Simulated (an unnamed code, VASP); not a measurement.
# WS2 (Tungstenite) in two plane-wave programs

Aim: how closely do two programs agree when they are given the same cell, functional and k mesh? The cell is taken from a series of runs on this material, whose earlier steps may have relaxed, scaled, displaced or heated it; both programs get it as it stands.

Method: plane waves, with VASP 6.6.1 beside it; HSE06, in the unnamed code.

## Step 1: Set-up

It takes space group P6_3/mmc (No. 194, hexagonal). The conventional cell has a = 3.159 Å, b = 3.159 Å, c = 12.245 Å, α = 90.00°, β = 90.00°, γ = 120.00°. W has 6 S at 2.41 Å nearest. S has 3 W at 2.41 Å nearest. Farther neighbours and most contacts between anions are not listed.

## Step 2: unnamed code: G0W0 gap, HSE06

The unnamed code runs on its default PAW (the set named soft_2) files.

Quasiparticle shifts depend on high empty states and on the cores, so they are the hardest test of two PAW sets.

input.yaml reads:

```yaml
crystal:
  lattice:
    - [3.1588452724, 0.0, 0.0]
    - [-1.5794226362, 2.7356402525, 0.0]
    - [0.0, 0.0, 12.2447695065]
  atoms:
    - { symbol: W, position: [0.3333333333, 0.6666666667, 0.25] }
    - { symbol: W, position: [0.6666666667, 0.3333333333, 0.75] }
    - { symbol: S, position: [0.3333333333, 0.6666666667, 0.6214363435] }
    - { symbol: S, position: [0.6666666667, 0.3333333333, 0.1214363435] }
    - { symbol: S, position: [0.3333333333, 0.6666666667, 0.8785636565] }
    - { symbol: S, position: [0.6666666667, 0.3333333333, 0.3785636565] }
kpoints:
  mp_grid: { grid: [6, 6, 2] }
hamiltonian:
  xc: hse06
scf:
  occupations: { method: fixed }
gw:
  n_empty_bands: 179
  ecut_chi: 80
  qp_bands: [v2, c2]
  qp_kpoints: band_edges
  screening: { model: contour_deformation }
```

On the command line:

```console
dft run input.yaml --threads 2 --pin off --max-ram 92160MiB --backend cuda --devices 1 --max-vram 13GiB --events-out ev --progress --plain --runs-dir out
```

Numbers of over 12 decimals in the logs are rounded to 6 here.

What it wrote:

```text
GPUs: using 1 of 1 available (devices: 1).
Engine: dft, x86_64-unknown-linux-gnu
Pseudopotentials: kind: paw
Pseudopotential: W, paw, valence charge 14, recommended cutoff 420 eV (normal), W.paw
Pseudopotential: S, paw, valence charge 6, recommended cutoff 420 eV (normal), S.paw
Functional definition: HSE06
  parameter a = 0.25
  parameter omega = 0.11/bohr
  exchange = pbe_x - a*pbe_x_sr(omega) + a*exact_x_sr(omega)
  correlation = pbe_c
davidson cushion auto → on  (no smearing: the cushion is to keep the highest requested band from converging to the state above it; pin scf.eigensolver.cushion to override)
device memory: the entry about to start is reckoned to put 1.1 GiB on a device that reports 48.6 GiB free (of which the cap on the GPU budget leaves the run 13.0 GiB)
GPU FFT provider: cuFFT
GPU libraries: cuBLAS 13.8.2, cuFFT 12.4.0, cuSOLVER 12.3.4
Crystal: 6 atoms, lattice volume = 105.813 Å³
Basis set: ecut = 420 eV, 2033 PW (Γ)
Bands: 32, of which v1, the nominal top of the filled ones, is band 26 counted from 1 (25 counted from 0)
Symmetry: 24 space group operations
Space group: P63/mmc (ITA 194), of the structure as read, at distance tolerance 4.7e-5 Å
k-points: 14 of 72
Non-local potential: W, projectors of the file, l = 0: 3, l = 1: 2, l = 2: 2, l = 3: 1
Non-local potential: S, projectors of the file, l = 0: 2, l = 1: 2, l = 2: 2
PAW form: soft (Blöchl's): semilocal exchange-correlation on the pseudo side does not see the compensation charge
PAW frozen core: W, regenerated for the run's functional, and the local potential with it (the file was generated under x = pbe(κ = 0.804, μ = 0.219515), c = pbe(β = 0.066725))
PAW frozen core: S, regenerated for the run's functional, and the local potential with it (the file was generated under x = pbe(κ = 0.804, μ = 0.219515), c = pbe(β = 0.066725))
PAW one-centre angular grid: W, 590 points (default); XC on 64 Gauss nodes
PAW one-centre angular grid: S, 110 points (default); XC on 64 Gauss nodes
Initial density: superposition of atomic densities (neutral atoms: chi_scale 0, normalization atom), corrected by the library's trained network
Initial wavefunctions: pseudopotential atomic-orbital guess
GPU buffer pool allocated for 51840 grid points (all kernels)
GPU transforms: local potential and band sums: pruned to the plane-wave sphere, on 24×24×81
Functional: x = pbe(κ = 0.804, μ = 0.219515), c = pbe(β = 0.066725), warm-up for x = pbe(κ = 0.804, μ = 0.219515) + 0.25 (exact − pbe) at short range (hse, ω = 0.207870 Å⁻¹), c = pbe(β = 0.066725); HSE06 as pw.x's `hse` composes it (authors' and Libxc's form: `xc: wpbeh`)
SCF iter   1: F=—  HF=-24382.718888 eV  |F-HF|=—  |Δ(HF+E_count)|=         —  Δρ=5.93e-3  dr2=2.24e-2  ethr=1.77e-3  ⟨swp⟩=6.0  Hψ=1962  notcnv=0
preconditioner: auto → none  [insulator: Δε(μ)=0.924 eV  Ē_g=8.486 eV  n_scr=26 (ndim 8)  ℏωp=21.7 eV  f_vac=0.015]
SCF iter   2: F=—  HF=-24382.730259 eV  |F-HF|=—  |Δ(HF+E_count)|=   1.14e-2  Δρ=4.24e-3  dr2=4.49e-2  ethr=4.30e-5  ⟨swp⟩=4.3  Hψ=1431  notcnv=0  defer=1
SCF iter   3: F=—  HF=-24382.726238 eV  |F-HF|=—  |Δ(HF+E_count)|=   4.02e-3  Δρ=2.44e-3  dr2=9.25e-3  ethr=4.30e-5  ⟨swp⟩=3.9  Hψ=1211  notcnv=0
SCF iter   4: F=—  HF=-24382.726948 eV  |F-HF|=—  |Δ(HF+E_count)|=   7.09e-4  Δρ=9.58e-4  dr2=1.00e-3  ethr=1.78e-5  ⟨swp⟩=2.6  Hψ=1005  notcnv=0
iter 5 solved again at ethr=1.36e-8 eV; its pass at ethr=1.92e-6 eV (dr2=7.09e-6 eV) is discarded
SCF iter   5: F=-24382.727306 eV  HF=-24382.727292 eV  |F-HF|=1.40e-5  |Δ(HF+E_count)|=   3.45e-4  Δρ=1.53e-4  dr2=6.96e-6  ethr=1.36e-8  ⟨swp⟩=3.6  Hψ=2408  notcnv=0
SCF 1 stopped early in 5 iterations: F = -24382.727306 eV  dr2 = 6.96e-6
  greatest PAW one-centre occupation: 0.999 electrons in one spin orbital (limit 2), on the W atom at site 1 (counted from 0), in its partial waves of l = 0
device memory: the entry about to start is reckoned to put 1.7 GiB (of the 1.8 GiB reckoned in all, the device holds 0.1 GiB already) on a device that reports 48.5 GiB free (of which the cap on the GPU budget leaves the run 12.9 GiB)
GPU FFT provider: cuFFT
GPU libraries: cuBLAS 13.8.2, cuFFT 12.4.0, cuSOLVER 12.3.4
Initial density: handed on by an earlier stage of this run
Initial wavefunctions: those handed on with the density
GPU buffer pool allocated for 51840 grid points (all kernels)
GPU transforms: local potential and band sums: pruned to the plane-wave sphere, on 24×24×81
Functional: x = pbe(κ = 0.804, μ = 0.219515) + 0.25 (exact − pbe) at short range (hse, ω = 0.207870 Å⁻¹), c = pbe(β = 0.066725); HSE06 as pw.x's `hse` composes it (authors' and Libxc's form: `xc: wpbeh`)
[...]
Frozen-core exchange: fock
SCF iter   1: F=—  HF=-24386.827992 eV  |F-HF|=—  |Δ(HF+E_count)|=         —  Δρ=5.01e-5  dr2=1.29e-6  ethr=1.76e-7  ⟨swp⟩=3.0  Hψ=1188  notcnv=0
preconditioner: auto → none  [insulator: Δε(μ)=1.456 eV  Ē_g=9.847 eV  n_scr=26 (ndim 8)  ℏωp=21.7 eV  f_vac=0.013]
iter 2 solved again at ethr=1.85e-10 eV; its pass at ethr=2.30e-9 eV (dr2=9.62e-8 eV) is discarded
SCF iter   2: F=—  HF=-24386.827992 eV  |F-HF|=—  |Δ(HF+E_count)|=   5.04e-7  Δρ=1.68e-5  dr2=1.66e-7  ethr=1.85e-10  ⟨swp⟩=2.1  Hψ=2306  notcnv=0
[...]
Exchange-term sweep: 12 of 14 (spin, k) points
Exchange-term sweep: 13 of 14 (spin, k) points
Exchange-term sweep: 14 of 14 (spin, k) points
G₀W₀ screening: q 1/14
[... further progress lines ...]
hybrid SCF converged: 2 outer / 10 inner (+5 warm-up), last move |dexx| = 1.16e-6 eV, tail = 6.42e-8 eV
Stability not checked: this state was not tested for a lower state beside it, because the functional holds exact exchange (a hybrid, or Hartree-Fock), whose exchange loop this test does not read (fock_operator; see scf.lower_state_search)
Free energy (F): -24386.827993 eV
Frozen-core exchange: fock
Harris-Foulkes:  -24386.827993 eV  (|F-HF|=1.48e-8)
Internal energy: -24386.827993 eV  (E = F + TS)
E sigma→0 (E₀):  -24386.827993 eV
Fermi energy:    11.524765 eV
--- Per-component energies (eV) ---
  E_band       = -455.940348
  E_kinetic    = 1329.045267
  E_local      = -3415.610288  (includes V_loc(G=0)·N_el)
  E_nonlocal   = 115.913303
  E_hartree    = 1349.402697
  E_xc         = -738.195214
  E_vxc        = -662.272589  (∫ρ·V_xc dr)
  E_exx        = -126.679848  (= α·E_x^exact, valence–valence)
  E_paw        = -19587.473502  (= ΣΔE_a)
  E_vpaw       = -268.465951  (= ΣTr[D̂ρ^β])
  E_aug_tail   = -0.000126  (compensation charges beyond the density's cutoff)
  E_ewald      = -3307.011211
  E_core_change = -6.219070  (= ΣΔE_core)
  E_smearing   = -0.000000  (= −TS)
  E_closure    = -0.000000  (closes the sum)
  Σ components = -24386.827993   (vs F -24386.827993, Δ=3.64e-12)
--- Band table (eV; the first three rows and the last of 14) ---
  k-point 0: bands = [... 22 lower, 9.0662, 9.7603, 10.1654, 11.5248, 14.4702, 14.4702, 14.4861]
  k-point 1: bands = [... 22 lower, 9.0315, 9.0315, 11.1629, 11.1629, 14.4673, 14.4673, 14.4673]
  k-point 2: bands = [... 22 lower, 8.8412, 9.7703, 10.1018, 10.5687, 13.6480, 14.0792, 14.3448]
  k-point 13: bands = [... 22 lower, 7.9231, 7.9231, 10.8116, 10.8116, 13.2560, 13.2560, 14.7930]
  guard bands above this table: 3 of the run's 32 bands. The solve was not asked for them (output.publish_guard_bands: true or output.eigenvalues: true publishes all)
--- G₀W₀: contour deformation, 7 samples at zero and on the imaginary axis and 1 off it, 72 q-points, 179 empty bands' worth ---
  eigenvalues of the whole cell's RPA ε∞ on this k-mesh (on a slab, of 1 + 4πα/V) = 5.1448, 11.4965, 11.4965; static W/v taken at q = 0 is 0.092139
  bands read: the sum over 205 bands ends inside a degenerate multiplet in 7 slots, whose members it reads at an even weight; the widest, k=1: bands 205 to 208 (counted from 1) at 1/4 each
  gw.qp_kpoints: band_edges: 10 of 14 stored k-points solved, in 1 pass; an edge of the gap read off the rows below is read off those points alone
    valence top: of the k-points left out ik 6 came nearest to being solved in a further pass, in band 26 (counted from 1, as in the quasiparticle table): it holds the edge there only if its correction is more favourable than any solved in that band by at least 1.727 eV; those differ by 0.082 eV
    conduction bottom: of the k-points left out ik 4 came nearest to being solved in a further pass, in band 27 (counted from 1, as in the quasiparticle table): it holds the edge there only if its correction is more favourable than any solved in that band by at least 0.754 eV; those differ by 0.122 eV
    ik  band        ε_KS         Σx   Σc(E_QP)       V_xc       Z   E_QP_lin       E_QP  E_QP is
     0    25     10.1654   -18.3439     1.1732   -17.3875  0.7794    10.3817    10.3822  root
     0    26     11.5248   -19.5192     0.7697   -19.0079  0.7851    11.7827    11.7831  root
     0    27     14.4702   -13.7803    -3.7189   -17.8185  0.7747    14.7910    14.7895  root
     0    28     14.4702   -13.7803    -3.7189   -17.8185  0.7747    14.7910    14.7895  root
     1    25     11.1629   -19.2367     0.9950   -18.4919  0.7851    11.4127    11.4132  root
     1    26     11.1629   -19.2367     0.9950   -18.4919  0.7851    11.4127    11.4132  root
     1    27     14.4673   -13.5965    -3.9233   -17.8648  0.7831    14.8138    14.8123  root
     1    28     14.4673   -13.5965    -3.9233   -17.8648  0.7831    14.8138    14.8123  root
     2    25     10.1018   -18.8788     1.2605   -17.8774  0.7783    10.3600    10.3608  root
     2    26     10.5687   -19.1574     1.1144   -18.3085  0.7821    10.8337    10.8343  root
     2    27     13.6480   -13.1540    -3.6526   -17.0786  0.7867    13.9209    13.9201  root
     2    28     14.0792   -13.9152    -3.6878   -17.9265  0.7794    14.4041    14.4027  root
     3    25     10.4871   -19.2027     1.2156   -18.2559  0.7817    10.7551    10.7558  root
     3    26     10.4871   -19.2027     1.2156   -18.2559  0.7817    10.7551    10.7558  root
     3    27     13.9615   -13.4927    -3.7537   -17.5371  0.7836    14.2532    14.2522  root
     3    28     13.9615   -13.4927    -3.7537   -17.5371  0.7836    14.2532    14.2522  root
     8    25      9.7762   -19.4419     1.4343   -18.3070  0.7761    10.0747    10.0757  root
     8    26      9.8124   -19.4757     1.3983   -18.3805  0.7755    10.1143    10.1154  root
     8    27     12.9806   -12.8387    -3.4857   -16.5849  0.7935    13.2418    13.2411  root
     8    28     13.9388   -14.0259    -3.8682   -18.2086  0.7810    14.2546    14.2534  root
     9    25      9.8006   -19.4668     1.4150   -18.3529  0.7759    10.1008    10.1018  root
     9    26      9.8006   -19.4668     1.4150   -18.3529  0.7759    10.1008    10.1018  root
     9    27     13.4251   -13.3461    -3.6464   -17.2798  0.7895    13.7133    13.7125  root
     9    28     13.4251   -13.3461    -3.6464   -17.2798  0.7895    13.7133    13.7125  root
[...]
12    25     10.7049   -18.5306     0.7654   -17.9744  0.7865    10.9137    10.9141  root
    12    26     10.9425   -19.0283     0.6989   -18.5671  0.7865    11.1798    11.1802  root
    12    27     13.2558   -15.5959    -3.5391   -19.5179  0.7851    13.6401    13.6386  root
    12    28     13.2558   -15.5959    -3.5391   -19.5179  0.7851    13.6401    13.6386  root
    13    25     10.8116   -18.7236     0.7281   -18.2162  0.7867    11.0319    11.0323  root
    13    26     10.8116   -18.7236     0.7281   -18.2162  0.7867    11.0319    11.0323  root
    13    27     13.2560   -15.6009    -3.5391   -19.5228  0.7851    13.6404    13.6389  root
    13    28     13.2560   -15.6009    -3.5391   -19.5228  0.7851    13.6404    13.6389  root
```

Wall time 38 s (1 × NVIDIA H100 80GB HBM3 (shared by up to 6 runs) with 2 threads of AMD EPYC 7R13 (Zen 3), shared host); peak memory 1.7 GiB.

In the SCF lines HF is the Harris–Foulkes energy and dr2 the Hartree energy of the density residual, in eV; the loop may stop once dr2 is under the threshold and the program's other checks hold. Hψ counts applications of the Hamiltonian.

(Part 1 of 2 ends here.)

[Lines on the potential files, build, host, timing and source positions are cut from VASP's logs without a mark.]

[Logs are printed without paths, hosts, clocks, repeated set-up lines and the standing remarks that a program may print on its own settings, such as how far it seeks lower states.]

[Hosts, paths, dates, database ids (printed as entryN), source tags and the programs' standing remarks are cut or masked in the printed files.]

[VASP runs that did not converge can be left out without a line of their own.]
